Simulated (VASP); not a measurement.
# ScB2 (P6/mmm) in VASP: a series of runs

ScB2 is run at these levels: PBEsol; tasks: electric field gradients.

All numbers are computed with VASP 6.6.1; they aren't measurements. Logs are shortened: lines on timing, memory, paths and dates and some standing lists are left out, and cuts for length are marked.

## Step 1: The cell of the first run

It takes space group P6/mmm (No. 191, hexagonal). The conventional cell has a = 3.086 Å, b = 3.086 Å, c = 3.448 Å, α = 90.00°, β = 90.00°, γ = 120.00°. Within 3.3 Å of Sc (site symmetry 6/mmm) lie 12 B at 2.48 Å and 6 Sc at 3.09 Å. Within 2.5 Å of B (site symmetry -6m2) lie 3 B at 1.78 Å and 6 Sc at 2.48 Å.

## Step 2: Electric field gradients, PBEsol (9.48 Å³/atom)

The input, INCAR:

```
PREC = Accurate ; ENCUT = 520
EDIFF = 1E-8 ; ISMEAR = -1
SIGMA = 0.03 ; LREAL = F
LASPH = T ; NELM = 80
ALGO = Normal ; ISIF = 2
LWAVE = F ; LCHARG = F
GGA = PS ; LEFG = T
NBANDS = 16
```

The input, KPOINTS:

```
Automatic mesh
0
Gamma
  12 12 9
```

The input, POSCAR:

```
ScB2
1.0
    3.0856962332      0.0000000000      0.0000000000
   -1.5428481166      2.6722913263      0.0000000000
    0.0000000000      0.0000000000      3.4481431027
Sc B
1 2
Direct
    0.0000000000      0.0000000000      0.0000000000
    0.3333333333      0.6666666667      0.5000000000
    0.6666666667      0.3333333333      0.5000000000
```

Potentials or basis: VASP PAW PBE potentials, release 64 (Sc_sv, B).

The run is started by

```console
cat potpaw_PBE.64/Sc_sv/POTCAR potpaw_PBE.64/B/POTCAR > POTCAR
mpirun -np 1 vasp_std > vasp.out
```

OUTCAR:

```text
PREC = Accurate
   ENCUT = 520
   EDIFF = 1E-8
   ISMEAR = -1
   LREAL = F
   LASPH = T
   NELM = 80
   ISIF = 2
   GGA = PS

 ion  position               nearest neighbor table
   1  0.000  0.000  0.000-   2 2.48   3 2.48   2 2.48   3 2.48   2 2.48   2 2.48   3 2.48   3 2.48
                             3 2.48   3 2.48   2 2.48   2 2.48
   2  0.333  0.667  0.500-   3 1.78   3 1.78   3 1.78   1 2.48   1 2.48   1 2.48   1 2.48   1 2.48
                             1 2.48
   3  0.667  0.333  0.500-   2 1.78   2 1.78   2 1.78   1 2.48   1 2.48   1 2.48   1 2.48   1 2.48
                             1 2.48

  LATTYP: Found a hexagonal cell.
 ALAT       =     3.0856962332
 C/A-ratio  =     1.1174603208

  Lattice vectors:

 A1 = (   3.0856962332,   0.0000000000,   0.0000000000)
 A2 = (  -1.5428481166,   2.6722913263,   0.0000000000)
 A3 = (   0.0000000000,   0.0000000000,   3.4481431027)

Analysis of symmetry for initial positions (statically):
=====================================================================
 Subroutine PRICEL returns:
 Original cell was already a primitive cell.

 Routine SETGRP: Setting up the symmetry group for a
 hexagonal supercell.

 Subroutine GETGRP returns: Found 24 space group operations
 (whereof 24 operations were pure point group operations)
 out of a pool of 24 trial point group operations.

The static configuration has the point symmetry D_6h.

Analysis of symmetry for dynamics (positions and initial velocities):
=====================================================================
 Subroutine PRICEL returns:
 Original cell was already a primitive cell.

 Routine SETGRP: Setting up the symmetry group for a
 hexagonal supercell.

 Subroutine GETGRP returns: Found 24 space group operations
 (whereof 24 operations were pure point group operations)
 out of a pool of 24 trial point group operations.

The dynamic configuration has the point symmetry D_6h.

 Subroutine INISYM returns: Found 24 space group operations
 (whereof 24 operations are pure point group operations),
 and found     1 'primitive' translations

[... 138 lines left out ...]
  ext. energy  EPLUGINS =         0.00000000
  ---------------------------------------------------
  free energy    TOTEN  =       -23.31828863 eV

  energy without entropy =      -23.31647946  energy(sigma->0) =      -23.31738405

 E-fermi :   6.3072     XC(G=0): -12.2858

 val. band max:        6.2804453253   @ k =   0.2500   0.0000   0.0000
 cond. band min:       6.3135051374   @ k =   0.0000   0.0000   0.3333
 fundamental gap:      0.0330598121
 Fermi energy:         6.3072092439

 k-point     1 :       0.0000    0.0000    0.0000
  band No.  band energies     occupation
      1     -41.4527      2.00000
      2     -20.3029      2.00000
      3     -19.9299      2.00000
      4     -19.9299      2.00000
      5      -5.5027      2.00000
      6       4.8210      2.00000
[... 433 lines left out ...]
      3     -20.2381      2.00000
      4     -20.0338      2.00000
      5      -3.4385      2.00000
      6       1.2103      2.00000
[... 8 lines left out ...]
     15      14.6480      0.00000
     16      16.9921      0.00000

 [... further k-points ...]

------------------------ aborting loop because EDIFF is reached ----------------------------------------

  FORCE on cell =-STRESS in cart. coord.  units (eV):
  Direction    XX          YY          ZZ          XY          YZ          ZX
  --------------------------------------------------------------------------------------
  -------------------------------------------------------------------------------------
  Total        1.6395865      1.6395865      1.2626752      0.0000000      0.0000000      0.0000000
  in kB       92.3895073     92.3895073     71.1508296      0.0000000      0.0000000      0.0000000
  external PRESSURE =      85.3099481 kB  Pullay stress =       0.0000000 kB

 VOLUME and BASIS-vectors are now :
 -----------------------------------------------------------------------------
  energy-cutoff  :      520.00
  volume of cell :       28.43
      direct lattice vectors                 reciprocal lattice vectors
     3.085696233  0.000000000  0.000000000     0.324075970  0.187105349  0.000000000
    -1.542848117  2.672291326  0.000000000     0.000000000  0.374210697  0.000000000
     0.000000000  0.000000000  3.448143103     0.000000000  0.000000000  0.290011165

 POSITION                                       TOTAL-FORCE (eV/Angst)
 -----------------------------------------------------------------------------------
      0.00000      0.00000      0.00000        -0.000000      0.000000      0.000000
     -0.00000      1.78153      1.72407        -0.000000      0.000000      0.000000
      1.54285      0.89076      1.72407         0.000000      0.000000      0.000000
 -----------------------------------------------------------------------------------
    total drift:                               -0.000000      0.000000     -0.000000

  FREE ENERGIE OF THE ION-ELECTRON SYSTEM (eV)
  ---------------------------------------------------
  free  energy   TOTEN  =       -23.3182886348 eV

  energy  without entropy=      -23.3164794601  energy(sigma->0) =      -23.31738405

 Electric field gradients (V/A^2)
---------------------------------------------------------------------
 ion       V_xx      V_yy      V_zz      V_xy      V_xz      V_yz
---------------------------------------------------------------------
   1      -6.365    -6.365    12.730    -0.000    -0.000    -0.000
   2      -3.617    -3.617     7.233    -0.000     0.000     0.000
   3      -3.617    -3.617     7.233    -0.000     0.000     0.000
---------------------------------------------------------------------

 Electric field gradients after diagonalization (V/A^2)
 (convention: |V_zz| > |V_xx| > |V_yy|)
----------------------------------------------------------------------
 ion       V_xx      V_yy      V_zz     asymmetry (V_yy - V_xx)/ V_zz
----------------------------------------------------------------------
   1      -6.365    -6.365    12.730       0.000
   2      -3.617    -3.617     7.233       0.000
   3      -3.617    -3.617     7.233       0.000
----------------------------------------------------------------------

           NMR quadrupolar parameters

 Cq : quadrupolar parameter    Cq=e*Q*V_zz/h
 eta: asymmetry parameters     (V_yy - V_xx)/ V_zz
 Q  : nuclear electric quadrupole moment in mb (millibarn)
----------------------------------------------------------------------
 ion       Cq(MHz)       eta       Q (mb)
----------------------------------------------------------------------
   1       0.031       0.000       1.000
   2       0.017       0.000       1.000
   3       0.017       0.000       1.000
----------------------------------------------------------------------
```

stdout:

```text
POSCAR found type information on POSCAR ScB
 POSCAR found :  2 types and       3 ions
 scaLAPACK will be used
 -----------------------------------------------------------------------------
|                                                                             |
|                                                                             |
|     You enforced a specific xc type in the INCAR file but a different       |
|     I HOPE YOU KNOW WHAT YOU ARE DOING!                                     |
|                                                                             |
 -----------------------------------------------------------------------------

 LDA part: xc-table for (Slater+PW92), standard interpolation
 POSCAR, INCAR and KPOINTS ok, starting setup
 FFT: planning ... GRIDC
 FFT: planning ... GRID_SOFT
 FFT: planning ... GRID
 WAVECAR not read
 entering main loop
ion   1

ion   2

ion   3
```

It took 93 s on 1 thread of Intel Xeon 8259CL, shared host; peak memory 0.17 GiB.

What came out:

```
Free energy                             : -23.3183 eV
Pressure                                : 8.5 GPa
Band gap on the k mesh                  : zero (an odd number of electrons rules out a gap without spin polarisation)
Largest electric field gradient by atom : Sc +12.7; B +7.2 V/Å²
```

Stress tensor (GPa, compression positive):
```
9.24 0.00 0.00
0.00 9.24 0.00
0.00 0.00 7.12
```

Electric field gradients, principal values (V/Å²):
| atom | least | middle | greatest (by size) |
| --- | --- | --- | --- |
| 1 Sc | -6.365 | -6.365 | 12.730 |
| 2 B | -3.617 | -3.617 | 7.233 |
| 3 B | -3.617 | -3.617 | 7.233 |

Caveat: the cell stands under pressure; without QUAD_EFG the Cq values of the log hold for a quadrupole moment of 1 mb, not for the nuclei; the PAW data sets were made with another functional, which shifts forces and pressure a little.

## Step 3: Electric field gradients, PBEsol (9.48 Å³/atom)

The input, INCAR:

```
SYSTEM = ScB2
ALGO = Normal
EDIFF = 1E-8
ENCUT = 520
GGA = PS
ISIF = 2
ISMEAR = -1
LASPH = .True.
LCHARG = .False.
LEFG = .True.
LREAL = .False.
LWAVE = .False.
NBANDS = 16
NELM = 60
PREC = Accurate
SIGMA = 0.03
```

The input, KPOINTS:

```
k-points
0
Gamma
  12 12 9
  0 0 0
```

POSCAR is that of step 2.

Potentials or basis: VASP PAW PBE potentials, release 64 (Sc_sv, B).

The run is started by

```console
cat potpaw_PBE.64/Sc_sv/POTCAR potpaw_PBE.64/B/POTCAR > POTCAR
mpirun -np 1 vasp_std > vasp.out
```

OUTCAR:

```text
SYSTEM = ScB2
   EDIFF = 1E-8
   ENCUT = 520
   GGA = PS
   ISIF = 2
   ISMEAR = -1
   LASPH = .True.
   LREAL = .False.
   NELM = 60
   PREC = Accurate

 ion  position               nearest neighbor table
   1  0.000  0.000  0.000-   2 2.48   3 2.48   2 2.48   3 2.48   2 2.48   2 2.48   3 2.48   3 2.48
                             3 2.48   3 2.48   2 2.48   2 2.48
   2  0.333  0.667  0.500-   3 1.78   3 1.78   3 1.78   1 2.48   1 2.48   1 2.48   1 2.48   1 2.48
                             1 2.48
   3  0.667  0.333  0.500-   2 1.78   2 1.78   2 1.78   1 2.48   1 2.48   1 2.48   1 2.48   1 2.48
                             1 2.48

  LATTYP: Found a hexagonal cell.
 ALAT       =     3.0856962332
 C/A-ratio  =     1.1174603208

  Lattice vectors:

 A1 = (   3.0856962332,   0.0000000000,   0.0000000000)
 A2 = (  -1.5428481166,   2.6722913263,   0.0000000000)
 A3 = (   0.0000000000,   0.0000000000,   3.4481431027)

Analysis of symmetry for initial positions (statically):
=====================================================================
 Subroutine PRICEL returns:
 Original cell was already a primitive cell.

 Routine SETGRP: Setting up the symmetry group for a
 hexagonal supercell.

 Subroutine GETGRP returns: Found 24 space group operations
 (whereof 24 operations were pure point group operations)
 out of a pool of 24 trial point group operations.

[... 173 lines left out ...]
      1     -41.4527      2.00000
      2     -20.3029      2.00000
      3     -19.9299      2.00000
      4     -19.9299      2.00000
      5      -5.5027      2.00000
      6       4.8210      2.00000
[... 433 lines left out ...]
      3     -20.2381      2.00000
      4     -20.0338      2.00000
      5      -3.4385      2.00000
      6       1.2103      2.00000
[... 8 lines left out ...]
     15      14.6480      0.00000
     16      16.9921      0.00000

 [... further k-points ...]

------------------------ aborting loop because EDIFF is reached ----------------------------------------

  FORCE on cell =-STRESS in cart. coord.  units (eV):
  Direction    XX          YY          ZZ          XY          YZ          ZX
  --------------------------------------------------------------------------------------
  -------------------------------------------------------------------------------------
  Total        1.6395865      1.6395865      1.2626752      0.0000000      0.0000000      0.0000000
  in kB       92.3895073     92.3895073     71.1508296      0.0000000      0.0000000      0.0000000
  external PRESSURE =      85.3099481 kB  Pullay stress =       0.0000000 kB

 VOLUME and BASIS-vectors are now :
 -----------------------------------------------------------------------------
  energy-cutoff  :      520.00
  volume of cell :       28.43
      direct lattice vectors                 reciprocal lattice vectors
     3.085696233  0.000000000  0.000000000     0.324075970  0.187105349  0.000000000
    -1.542848117  2.672291326  0.000000000     0.000000000  0.374210697  0.000000000
     0.000000000  0.000000000  3.448143103     0.000000000  0.000000000  0.290011165

 POSITION                                       TOTAL-FORCE (eV/Angst)
 -----------------------------------------------------------------------------------
      0.00000      0.00000      0.00000        -0.000000      0.000000      0.000000
     -0.00000      1.78153      1.72407        -0.000000      0.000000      0.000000
      1.54285      0.89076      1.72407         0.000000      0.000000      0.000000
 -----------------------------------------------------------------------------------
    total drift:                               -0.000000      0.000000     -0.000000

  FREE ENERGIE OF THE ION-ELECTRON SYSTEM (eV)
  ---------------------------------------------------
  free  energy   TOTEN  =       -23.3182886348 eV

  energy  without entropy=      -23.3164794601  energy(sigma->0) =      -23.31738405

 Electric field gradients (V/A^2)
---------------------------------------------------------------------
 ion       V_xx      V_yy      V_zz      V_xy      V_xz      V_yz
---------------------------------------------------------------------
   1      -6.365    -6.365    12.730    -0.000    -0.000    -0.000
   2      -3.617    -3.617     7.233    -0.000     0.000     0.000
   3      -3.617    -3.617     7.233    -0.000     0.000     0.000
---------------------------------------------------------------------

 Electric field gradients after diagonalization (V/A^2)
 (convention: |V_zz| > |V_xx| > |V_yy|)
----------------------------------------------------------------------
 ion       V_xx      V_yy      V_zz     asymmetry (V_yy - V_xx)/ V_zz
----------------------------------------------------------------------
   1      -6.365    -6.365    12.730       0.000
   2      -3.617    -3.617     7.233       0.000
   3      -3.617    -3.617     7.233       0.000
----------------------------------------------------------------------

           NMR quadrupolar parameters

 Cq : quadrupolar parameter    Cq=e*Q*V_zz/h
 eta: asymmetry parameters     (V_yy - V_xx)/ V_zz
 Q  : nuclear electric quadrupole moment in mb (millibarn)
----------------------------------------------------------------------
 ion       Cq(MHz)       eta       Q (mb)
----------------------------------------------------------------------
   1       0.031       0.000       1.000
   2       0.017       0.000       1.000
   3       0.017       0.000       1.000
----------------------------------------------------------------------
```

OSZICAR:

```text
N       E                     dE             d eps       ncg     rms          rms(c)
DAV:   1     0.103161366779E+03    0.10316E+03   -0.73351E+03  3104   0.108E+03
DAV:   2    -0.226140386807E+02   -0.12578E+03   -0.11986E+03  3160   0.323E+02
DAV:   3    -0.268359324980E+02   -0.42219E+01   -0.40901E+01  4472   0.635E+01
DAV:   4    -0.269016528452E+02   -0.65720E-01   -0.65683E-01  3568   0.681E+00
DAV:   5    -0.269030991145E+02   -0.14463E-02   -0.14461E-02  4544   0.967E-01    0.133E+01
DAV:   6    -0.234291009685E+02    0.34740E+01   -0.66073E+00  4840   0.309E+01    0.512E+00
DAV:   7    -0.233366339543E+02    0.92467E-01   -0.58144E-01  4632   0.622E+00    0.252E+00
DAV:   8    -0.233387300654E+02   -0.20961E-02   -0.15896E-01  4560   0.591E+00    0.999E-01
DAV:   9    -0.233205601843E+02    0.18170E-01   -0.82867E-02  4616   0.424E+00    0.282E-01
DAV:  10    -0.233183129680E+02    0.22472E-02   -0.64150E-03  4648   0.117E+00    0.771E-02
DAV:  11    -0.233182906622E+02    0.22306E-04   -0.20649E-04  4328   0.188E-01    0.115E-02
DAV:  12    -0.233182886762E+02    0.19860E-05   -0.84628E-06  4752   0.262E-02    0.487E-03
DAV:  13    -0.233182886669E+02    0.93257E-08   -0.36555E-07  3448   0.464E-03    0.932E-04
DAV:  14    -0.233182886481E+02    0.18757E-07   -0.57606E-08  4568   0.281E-03    0.148E-04
DAV:  15    -0.233182886346E+02    0.13510E-07   -0.22841E-09  1992   0.460E-04    0.920E-05
DAV:  16    -0.233182886348E+02   -0.24397E-09   -0.45820E-10  1752   0.407E-04
   1 F= -.23318289E+02 E0= -.23317384E+02  d E =-.180917E-02
```

Wall time 82 s (1 thread of Intel Xeon 8259CL, shared host); peak memory 0.17 GiB.

What came out:

```yaml
Free_energy: -23.3183 eV
Pressure: 8.5 GPa
Band_gap_on_the_k_mesh: zero (an odd number of electrons rules out a gap without spin polarisation)
Largest_electric_field_gradient_by_atom: Sc +12.7; B +7.2 V/Å²
```

Stress tensor (GPa, compression positive):
```
9.24 0.00 0.00
0.00 9.24 0.00
0.00 0.00 7.12
```

Levels at points of the mesh, in eV from the Fermi level:
| k point | band 6 | band 7 | band 8 | band 9 | band 10 | band 11 | band 12 | band 13 |
| --- | --- | --- | --- | --- | --- | --- | --- | --- |
| (0.00, 0.00, 0.00) | -1.49 | -0.90 | -0.90 | -0.48 | 4.39 | 4.39 | 5.22 | 5.22 |
| (0.50, 0.00, 0.00) | -7.65 | -2.00 | -1.89 | -0.50 | 3.65 | 3.88 | 5.43 | 5.69 |

Electric field gradients, principal values (V/Å²):
```
atom   least  middle  greatest (by size)
1 Sc  -6.365  -6.365              12.730
 2 B  -3.617  -3.617               7.233
 3 B  -3.617  -3.617               7.233
```

Caveat: the cell stands under pressure; without QUAD_EFG the Cq values of the log hold for a quadrupole moment of 1 mb, not for the nuclei; the PAW data sets were made with another functional, which shifts forces and pressure a little.

(Part 1 of 2 ends here.)

The gap in the log of VASP goes by the Fermi energy; the results here count the filled bands.